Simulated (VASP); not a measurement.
# TlI (Pm-3m) in VASP: further runs

Runs on TlI. Level: PBE+D3(BJ). Tasks: single point, relaxation of cell and atoms.

All numbers are computed with VASP 6.6.1; they aren't measurements. Logs are shortened: lines on timing, memory, paths and dates and some standing lists are left out, and cuts for length are marked.

## 1. The crystal as given

It takes space group Pm-3m (No. 221, cubic). Conventional cell: a = 4.196 Å, b = 4.196 Å, c = 4.196 Å, α = 90.00°, β = 90.00°, γ = 90.00°. Around Tl (site symmetry m-3m) lie 8 I at 3.63 Å. I (site symmetry m-3m) has 8 Tl at 3.63 Å as nearest neighbours.

## 2. Single point, PBE+D3(BJ)

INCAR

```
SYSTEM = TlI
PREC = Accurate
ENCUT = 520
EDIFF = 1E-7
ISMEAR = 0
SIGMA = 0.02
LREAL = .False.
LASPH = .True.
NELM = 80
ALGO = Fast
ISIF = 2
LWAVE = .False.
LCHARG = .True.
GGA = PE
IVDW = 12
LELF = .True.
LVHAR = .True.
NBANDS = 17
```

KPOINTS

```
Automatic mesh
0
Gamma
  6 6 6
  0 0 0
```

POSCAR

```
TlI
1.0
    4.1958944243      0.0000000000      0.0000000000
    0.0000000000      4.1958944243      0.0000000000
    0.0000000000      0.0000000000      4.1958944243
Tl I
1 1
Direct
    0.0000000000      0.0000000000      0.0000000000
    0.5000000000      0.5000000000      0.5000000000
```

Potentials or basis: VASP PAW PBE potentials, release 64 (Tl_d, I).

Launch:

```
> cat potpaw_PBE.64/Tl_d/POTCAR potpaw_PBE.64/I/POTCAR > POTCAR
> mpirun -np 1 vasp_std > vasp.out
```

OUTCAR:

```text
SYSTEM = TlI
   PREC = Accurate
   ENCUT = 520
   EDIFF = 1E-7
   ISMEAR = 0
   LREAL = .False.
   LASPH = .True.
   NELM = 80
   ISIF = 2
   GGA = PE
   IVDW = 12
 IVDW          = 12

 ion  position               nearest neighbor table
   1  0.000  0.000  0.000-   2 3.63   2 3.63   2 3.63   2 3.63   2 3.63   2 3.63   2 3.63   2 3.63

   2  0.500  0.500  0.500-   1 3.63   1 3.63   1 3.63   1 3.63   1 3.63   1 3.63   1 3.63   1 3.63

  LATTYP: Found a simple cubic cell.
 ALAT       =     4.1958944243

  Lattice vectors:

 A1 = (   4.1958944243,   0.0000000000,   0.0000000000)
 A2 = (   0.0000000000,   4.1958944243,   0.0000000000)
 A3 = (   0.0000000000,   0.0000000000,   4.1958944243)

Analysis of symmetry for initial positions (statically):
=====================================================================
 Subroutine PRICEL returns:
 Original cell was already a primitive cell.

 Routine SETGRP: Setting up the symmetry group for a
 simple cubic supercell.

 Subroutine GETGRP returns: Found 48 space group operations
 (whereof 48 operations were pure point group operations)
 out of a pool of 48 trial point group operations.

The static configuration has the point symmetry O_h .

Analysis of symmetry for dynamics (positions and initial velocities):
=====================================================================
 Subroutine PRICEL returns:
 Original cell was already a primitive cell.

 Routine SETGRP: Setting up the symmetry group for a
 simple cubic supercell.

 Subroutine GETGRP returns: Found 48 space group operations
 (whereof 48 operations were pure point group operations)
 out of a pool of 48 trial point group operations.

The dynamic configuration has the point symmetry O_h .

 Subroutine INISYM returns: Found 48 space group operations
 (whereof 48 operations are pure point group operations),
 and found     1 'primitive' translations

----------------------------------------------------------------------------------------

                                     Primitive cell

  volume of cell :      73.8709

  direct lattice vectors                    reciprocal lattice vectors
     4.195894424  0.000000000  0.000000000     0.238328208  0.000000000  0.000000000
     0.000000000  4.195894424  0.000000000     0.000000000  0.238328208  0.000000000
     0.000000000  0.000000000  4.195894424     0.000000000  0.000000000  0.238328208

[... 77 lines left out ...]
   NELM   =     80;   NELMIN=  2; NELMDL= -5     # of ELM steps
   EDIFF  = 0.1E-06   stopping-criterion for ELM
   LREAL  =      F    real-space projection
   EDIFFG = 0.1E-05   stopping-criterion for IOM
   NSW    =      0    number of steps for IOM
   IBRION =     -1    ionic relax: 0-MD 1-quasi-New 2-CG
   NFREE  =      0    steps in history (QN), initial steepest desc. (CG)
   ISIF   =      2    stress and relaxation
   ISYM   =      2    0-nonsym 1-usesym 2-fastsym
   POTIM  = 0.5000    time-step for ionic-motion
   TEBEG  =    0.0;   TEEND  =   0.0 temperature during run
   PSTRESS=    0.0 pullay stress
   NELECT =      20.0000    total number of electrons
   NUPDOWN=      -1.0000    fix difference up-down
   EMIN   =  10.00;   EMAX   =-10.00  energy-range for DOS
   EFERMI =   0.00;   METHOD = LEGACY
   ISMEAR =     0;   SIGMA  =   0.02  broadening in eV -4-tet -1-fermi 0-gaus
   EFERMI_NEDOS =   21; number of points for ismear=-14 and -15
   IALGO  =     68    algorithm
   IMIX   =      4    mixing-type and parameters
     AMIX     =   0.40;   BMIX     =  1.00
     AMIX_MAG =   1.60;   BMIX_MAG =  1.00
  volume/ion in A,a.u.               =      36.94       249.25
  Fermi-wavevector in a.u.,A,eV,Ry     =   1.059076  2.001363 15.260853  1.121641
  Thomas-Fermi vector in A             =   2.194408
   LORBIT       =      0    0 simple, 1 ext, 2 COOP (PROOUT), +10 PAW based schemes
   GGA     = PE    functional components
   LHFCALC =     F    Hartree Fock is set to
   AEXX    =    0.0000 exact exchange contribution
   IVDW    =    12    specifies the selected vdW correction
   LEPSILON=     F    determine dielectric tensor
   LRPA    =     F    only Hartree local field effects (RPA)
 non-spin polarized calculation
 RMM-DIIS sequential band-by-band and
 Gauss-broadening in eV      SIGMA  =   0.02
  energy-cutoff  :      520.00
  volume of cell :       73.87
 maximum number of plane-waves:      2008
 NGX is ok and might be reduce to    32
   NGX = 15   NGY = 15   NGZ = 15

 number of electron      19.9999996 magnetization

 Free energy of the ion-electron system (eV)
  ---------------------------------------------------
  ext. energy  EPLUGINS =         0.00000000
  ---------------------------------------------------
  free energy    TOTEN  =        -4.98944080 eV

  energy without entropy =       -4.98944080  energy(sigma->0) =       -4.98944080

 E-fermi :   3.5847     XC(G=0):  -8.7973

 val. band max:        3.4234038656   @ k =   0.1667   0.1667   0.1667
 cond. band min:       5.0359385558   @ k =   0.5000   0.5000   0.5000
 fundamental gap:      1.6125346902
 Fermi energy:         3.5846850108

 k-point     1 :       0.0000    0.0000    0.0000
  band No.  band energies     occupation
      1      -8.3677      2.00000
      2      -6.8826      2.00000
      3      -6.8826      2.00000
      4      -6.7746      2.00000
      5      -6.7746      2.00000
      6      -6.7746      2.00000
[... 377 lines left out ...]
      4      -6.8613      2.00000
      5      -6.7356      2.00000
      6      -6.7356      2.00000
[... 9 lines left out ...]
     16      16.1686      0.00000
     17      18.2449      0.00000

------------------------ aborting loop because EDIFF is reached ----------------------------------------

 Edisp (eV)   -0.61851

 E8    (eV) :    -0.3000

  FORCE on cell =-STRESS in cart. coord.  units (eV):
  Direction    XX          YY          ZZ          XY          YZ          ZX
  --------------------------------------------------------------------------------------
  -------------------------------------------------------------------------------------
  Total      -0.02675    -0.02675    -0.02675     0.00000     0.00000     0.00000
  in kB      -0.58022    -0.58022    -0.58022     0.00000     0.00000     0.00000
  external pressure =       -0.58 kB  Pullay stress =        0.00 kB

 VOLUME and BASIS-vectors are now :
 -----------------------------------------------------------------------------
  energy-cutoff  :      520.00
  volume of cell :       73.87
      direct lattice vectors                 reciprocal lattice vectors
     4.195894424  0.000000000  0.000000000     0.238328208  0.000000000  0.000000000
     0.000000000  4.195894424  0.000000000     0.000000000  0.238328208  0.000000000
     0.000000000  0.000000000  4.195894424     0.000000000  0.000000000  0.238328208

 POSITION                                       TOTAL-FORCE (eV/Angst)
 -----------------------------------------------------------------------------------
      0.00000      0.00000      0.00000         0.000000      0.000000      0.000000
      2.09795      2.09795      2.09795         0.000000      0.000000      0.000000
 -----------------------------------------------------------------------------------
    total drift:                                0.000000      0.000000     -0.000000

  FREE ENERGIE OF THE ION-ELECTRON SYSTEM (eV)
  ---------------------------------------------------
  free  energy   TOTEN  =        -5.6079547543 eV

  energy  without entropy=       -5.6079547543  energy(sigma->0) =       -5.60795475
```

It took 13 s on 1 thread of Intel Xeon Platinum 8559C (Emerald Rapids), shared host; peak memory 0.19 GiB.

Results:

* Free energy: -5.6080 eV
* Pressure: -0.1 GPa
* Band gap on the k mesh: 1.61 eV, indirect (least direct gap 1.97 eV)
* Dispersion energy per atom: -0.309 eV

Caveat: spin-orbit coupling is left out, which as a rule narrows the gap of such compounds by several tenths of an eV. Expect the measured gap to be larger: semilocal functionals such as PBE lack the derivative discontinuity.

## 3. Relaxation of cell and atoms, PBE+D3(BJ)

INCAR

```
SYSTEM = TlI
PREC = Accurate ; ENCUT = 600
EDIFF = 1E-6 ; ISMEAR = 0
SIGMA = 0.02 ; LREAL = .FALSE.
LASPH = .TRUE. ; NELM = 60
ALGO = Normal ; ISIF = 3
LWAVE = .FALSE. ; LCHARG = .FALSE.
GGA = PE ; IVDW = 12
IBRION = 2 ; NSW = 100
EDIFFG = -0.005
```

KPOINTS

```
regular mesh
0
G
  6 6 6
  0 0 0
```

POSCAR

```
TlI
1.0
    4.1980000000      0.0000000000      0.0000000000
    0.0000000000      4.1980000000      0.0000000000
    0.0000000000      0.0000000000      4.1980000000
Tl I
1 1
Direct
    0.0000000000      0.0000000000      0.0000000000
    0.5000000000      0.5000000000      0.5000000000
```

Potentials or basis: VASP PAW PBE potentials, release 64 (Tl_d, I).

Launch:

```
> cat potpaw_PBE.64/Tl_d/POTCAR potpaw_PBE.64/I/POTCAR > POTCAR
> mpirun -np 1 vasp_std > vasp.out
```

OUTCAR:

```text
SYSTEM = TlI
   PREC = Accurate
   ENCUT = 600
   EDIFF = 1E-6
   ISMEAR = 0
   LREAL = .FALSE.
   LASPH = .TRUE.
   NELM = 60
   ISIF = 3
   GGA = PE
   IVDW = 12
   IBRION = 2
   NSW = 100
   EDIFFG = -0.005
 IVDW          = 12

 ion  position               nearest neighbor table
   1  0.000  0.000  0.000-   2 3.64   2 3.64   2 3.64   2 3.64   2 3.64   2 3.64   2 3.64   2 3.64

   2  0.500  0.500  0.500-   1 3.64   1 3.64   1 3.64   1 3.64   1 3.64   1 3.64   1 3.64   1 3.64

  LATTYP: Found a simple cubic cell.
 ALAT       =     4.1980000000

  Lattice vectors:

 A1 = (   4.1980000000,   0.0000000000,   0.0000000000)
 A2 = (   0.0000000000,   4.1980000000,   0.0000000000)
 A3 = (   0.0000000000,   0.0000000000,   4.1980000000)

Analysis of symmetry for initial positions (statically):
=====================================================================
 Subroutine PRICEL returns:
 Original cell was already a primitive cell.

 Routine SETGRP: Setting up the symmetry group for a
 simple cubic supercell.

 Subroutine GETGRP returns: Found 48 space group operations
 (whereof 48 operations were pure point group operations)
 out of a pool of 48 trial point group operations.

The static configuration has the point symmetry O_h .

Analysis of symmetry for dynamics (positions and initial velocities):
=====================================================================
 Subroutine PRICEL returns:
 Original cell was already a primitive cell.

 Routine SETGRP: Setting up the symmetry group for a
 simple cubic supercell.

 Subroutine GETGRP returns: Found 48 space group operations
 (whereof 48 operations were pure point group operations)
 out of a pool of 48 trial point group operations.

The dynamic configuration has the point symmetry O_h .

 Subroutine INISYM returns: Found 48 space group operations
 (whereof 48 operations are pure point group operations),
 and found     1 'primitive' translations

----------------------------------------------------------------------------------------

                                     Primitive cell

  volume of cell :      73.9822

[... 89 lines left out ...]
   ISIF   =      3    stress and relaxation
   ISYM   =      2    0-nonsym 1-usesym 2-fastsym
   POTIM  = 0.5000    time-step for ionic-motion
   TEBEG  =    0.0;   TEEND  =   0.0 temperature during run
   PSTRESS=    0.0 pullay stress
   NELECT =      20.0000    total number of electrons
   NUPDOWN=      -1.0000    fix difference up-down
   EMIN   =  10.00;   EMAX   =-10.00  energy-range for DOS
   EFERMI =   0.00;   METHOD = LEGACY
   ISMEAR =     0;   SIGMA  =   0.02  broadening in eV -4-tet -1-fermi 0-gaus
   EFERMI_NEDOS =   21; number of points for ismear=-14 and -15
   IALGO  =     38    algorithm
   IMIX   =      4    mixing-type and parameters
     AMIX     =   0.40;   BMIX     =  1.00
     AMIX_MAG =   1.60;   BMIX_MAG =  1.00
  volume/ion in A,a.u.               =      36.99       249.63
  Fermi-wavevector in a.u.,A,eV,Ry     =   1.058544  2.000359 15.245548  1.120516
  Thomas-Fermi vector in A             =   2.193858
   LORBIT       =      0    0 simple, 1 ext, 2 COOP (PROOUT), +10 PAW based schemes
   GGA     = PE    functional components
   LHFCALC =     F    Hartree Fock is set to
   AEXX    =    0.0000 exact exchange contribution
   IVDW    =    12    specifies the selected vdW correction
   LEPSILON=     F    determine dielectric tensor
   LRPA    =     F    only Hartree local field effects (RPA)
 conjugate gradient relaxation of ions
 non-spin polarized calculation
 Gauss-broadening in eV      SIGMA  =   0.02
  energy-cutoff  :      600.00
  volume of cell :       73.98
 maximum number of plane-waves:      2517
 NGX is ok and might be reduce to    36
   NGX = 17   NGY = 17   NGZ = 17

--------------------------------------- Ionic step        1  -------------------------------------------

 number of electron      19.9999995 magnetization

 Free energy of the ion-electron system (eV)
  ---------------------------------------------------
  ext. energy  EPLUGINS =         0.00000000
  ---------------------------------------------------
  free energy    TOTEN  =        -4.99030218 eV

  energy without entropy =       -4.99030218  energy(sigma->0) =       -4.99030218

------------------------ aborting loop because EDIFF is reached ----------------------------------------

 Edisp (eV)   -0.61763

 E8    (eV) :    -0.2996
[... 111 lines left out ...]
--------------------------------------- Ionic step        4  -------------------------------------------

 number of electron      19.9999996 magnetization

 Free energy of the ion-electron system (eV)
  ---------------------------------------------------
  ext. energy  EPLUGINS =         0.00000000
  ---------------------------------------------------
  free energy    TOTEN  =        -4.98757137 eV

  energy without entropy =       -4.98757137  energy(sigma->0) =       -4.98757137

 E-fermi :   3.5884     XC(G=0):  -8.8121

 val. band max:        3.4572759353   @ k =   0.1667   0.1667   0.1667
 cond. band min:       5.0586359939   @ k =   0.5000   0.5000   0.5000
 fundamental gap:      1.6013600586
 Fermi energy:         3.5883726048

 k-point     1 :       0.0000    0.0000    0.0000
  band No.  band energies     occupation
      1      -8.3504      2.00000
      2      -6.8518      2.00000
      3      -6.8518      2.00000
      4      -6.7428      2.00000
      5      -6.7428      2.00000
      6      -6.7428      2.00000
      7      -1.0260      2.00000
      8       2.4422      2.00000
      9       2.4422      2.00000
     10       2.4422      2.00000
     11       9.2119      0.00000
     12       9.2119      0.00000
     13       9.9507      0.00000
     14       9.9507      0.00000
[... 354 lines left out ...]
  FREE ENERGIE OF THE ION-ELECTRON SYSTEM (eV)
  ---------------------------------------------------
  free  energy   TOTEN  =        -5.6079779117 eV

  energy  without entropy=       -5.6079779117  energy(sigma->0) =       -5.60797791

 reached required accuracy - stopping structural energy minimisation
```

OSZICAR:

```text
N       E                     dE             d eps       ncg     rms          rms(c)
DAV:   1     0.102631615592E+03    0.10263E+03   -0.10020E+04   560   0.135E+03
DAV:   2    -0.130133116973E+01   -0.10393E+03   -0.10175E+03   704   0.255E+02
DAV:   3    -0.509784091562E+01   -0.37965E+01   -0.37924E+01   626   0.426E+01
[... 26 lines left out ...]
DAV:   2    -0.498785466808E+01    0.16024E-02   -0.31441E-03   560   0.462E-01    0.822E-02
DAV:   3    -0.498758241416E+01    0.27225E-03   -0.97920E-04   560   0.251E-01    0.632E-02
DAV:   4    -0.498757310925E+01    0.93049E-05   -0.20338E-05   572   0.365E-02    0.155E-02
DAV:   5    -0.498757135660E+01    0.17527E-05   -0.91829E-06   536   0.254E-02    0.690E-03
DAV:   6    -0.498757137064E+01   -0.14046E-07   -0.33583E-07   280   0.478E-03
   4 F= -.56079779E+01 E0= -.56079779E+01  d E =-.448216E-04
```

CONTCAR:

```text
TlI
   1.00000000000000
     4.1914156568116274    0.0000000000000000   -0.0000000000000000
     0.0000000000000000    4.1914156568116265    0.0000000000000000
    -0.0000000000000000    0.0000000000000000    4.1914156568116265
  Tl              I
     1     1
Direct
     0.0000000000000000    0.0000000000000000    0.0000000000000000
     0.5000000000000000    0.5000000000000000    0.5000000000000000

  0.00000000E+00  0.00000000E+00  0.00000000E+00
  0.00000000E+00  0.00000000E+00  0.00000000E+00
```

Run time: 32 s. Hardware: 1 thread of Intel Xeon Platinum 8559C (Emerald Rapids), shared host; peak memory 0.24 GiB.

What came out:

```
Free energy                            : -5.6080 eV
Relaxed volume                         : 36.82 Å³/atom
Relaxed cell                           : a = 4.191 Å, b = 4.191 Å, c = 4.191 Å, α = 90.00°, β = 90.00°, γ = 90.00°
Space group after relaxing (to 0.05 Å) : Pm-3m (No. 221)
Energy gained by relaxing              : 0.0 meV/atom
Ionic steps                            : 4
Pressure after relaxing                : 0.0 GPa
Band gap on the k mesh                 : 1.60 eV, indirect (least direct gap 1.97 eV)
Dispersion energy per atom             : -0.310 eV
```

Final structure:
```
Tl I
1.0
     4.19142    0.00000    0.00000
     0.00000    4.19142    0.00000
     0.00000    0.00000    4.19142
Tl I
1 1
Direct
  0.00000 0.00000 0.00000
  0.50000 0.50000 0.50000
```

Caveat: spin-orbit coupling is left out, which as a rule narrows the gap of such compounds by several tenths of an eV.

## 4. Single point, PBE+D3(BJ)

INCAR

```
PREC = Accurate ; ENCUT = 520
EDIFF = 1E-6 ; ISMEAR = 0
SIGMA = 0.05 ; LREAL = F
LASPH = T ; NELM = 60
ALGO = Normal ; ISIF = 2
LWAVE = F ; LCHARG = F
GGA = PE ; IVDW = 12
NBANDS = 17
```

KPOINTS

```
regular mesh
0
Gamma
  6 6 6
```

POSCAR

```
TlI
1.0
    4.1958944243      0.0000000000      0.0000000000
    0.0000000000      4.1958944243      0.0000000000
    0.0000000000      0.0000000000      4.1958944243
Tl I
1 1
Direct
    0.0000000000      0.0000000000      0.0000000000
    0.5000000000      0.5000000000      0.5000000000
```

Launch:

```
> cat potpaw_PBE.64/Tl_d/POTCAR potpaw_PBE.64/I/POTCAR > POTCAR
> mpirun -np 1 vasp_std > vasp.out
```

Run time: 9.2 s. Hardware: 1 thread of Intel Xeon Platinum 8559C (Emerald Rapids), shared host; peak memory 0.19 GiB.

Results (log left out):

```yaml
Free_energy: -5.6080 eV
Pressure: -0.1 GPa
Band_gap_on_the_k_mesh: 1.61 eV, indirect (least direct gap 1.97 eV)
Dispersion_energy_per_atom: -0.309 eV
```

Levels at points of the mesh, in eV from the valence-band top:
```
           k point  band 7  band 8  band 9  band 10  band 11  band 12  band 13  band 14
(0.00, 0.00, 0.00)   -4.48   -1.01   -1.01    -1.01     5.76     5.76     6.48     6.48
(0.50, 0.00, 0.00)   -5.61   -0.39   -0.39    -0.08     1.90     4.71     4.71     6.68
(0.50, 0.50, 0.00)   -4.19   -2.84   -2.84    -0.24     4.76     4.76     6.04     6.86
(0.50, 0.50, 0.50)   -3.44   -1.79   -1.79    -1.79     1.61     1.61     1.61    12.75
```

Caveat: spin-orbit coupling is left out, which as a rule narrows the gap of such compounds by several tenths of an eV. Expect the measured gap to be larger: semilocal functionals such as PBE lack the derivative discontinuity.

## 5. Overview

| task | cell | cutoff (eV) | smearing | gap on the mesh (eV) | pressure (GPa) |
| --- | --- | --- | --- | --- | --- |
| single point | Pm-3m, 36.94 Å³/atom | 520 | gaussian 0.02 eV | 1.61 | -0.1 |
| relaxation of cell and atoms | relaxed | 600 | gaussian 0.02 eV | 1.60 | 0.0 |
| single point | Pm-3m, 36.94 Å³/atom | 520 | gaussian 0.05 eV | 1.61 | -0.1 |

Alike in all rows: level PBE+D3(BJ); potentials or basis VASP PAW PBE potentials, release 64 (Tl_d, I); no spin polarisation; k mesh 6 × 6 × 6.

Caveats: spin-orbit coupling is left out, which as a rule narrows the gap of such compounds by several tenths of an eV.

Absolute energies hang on the potentials; compare differences alone.
